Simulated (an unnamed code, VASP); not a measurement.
MnAlGe: VASP beside the unnamed code

```
Mn Al Ge
1.0
     3.91400    0.00000    0.00000
     0.00000    3.91400    0.00000
     0.00000    0.00000    5.93300
Mn Al Ge
2 2 2
Cartesian
  0.0000 0.0000 0.0000
  1.9570 1.9570 0.0000
  1.9570 0.0000 4.3133
  0.0000 1.9570 1.6197
  1.9570 0.0000 1.6612
  0.0000 1.9570 4.2718
```

Alike in both runs: task electric field gradients; functional PBE; k mesh 7 × 7 × 5; occupations fermi-dirac, width 0.05 eV; collinear spin.

|  | VASP | unnamed code |
| --- | --- | --- |
| version | VASP 6.6.1 | unnamed code |
| potentials or method | VASP PAW PBE potentials, release 64 (Mn_pv, Al, Ge_d), cutoff 520 eV | all-electron PAW with datasets made for the crystal, scalar-relativistic |

```tsv
	VASP	unnamed code	unnamed code less VASP
pressure (GPa)	-1.1	-1.1	+0.01
largest component of the traceless stress (GPa)	1.49	1.46	-0.037
rms of the force components (eV/Å)	0.308	0.309	+0.0006
net moment per atom (μB)	0.58	0.58	-0.001
size of the moment on the site where the two differ most (μB)	1.80	1.76	-0.037
Vzz of the field gradient on the site that differs most (V/Å²)	-68.4	-73.0	-4.59
```

Site moments also hang on the region over which each program counts them. Atom by atom the forces differ by 0.001 eV/Å (rms over components). The unnamed code ran all-electron here, so the differences hold the error of VASP's frozen core and of both bases.
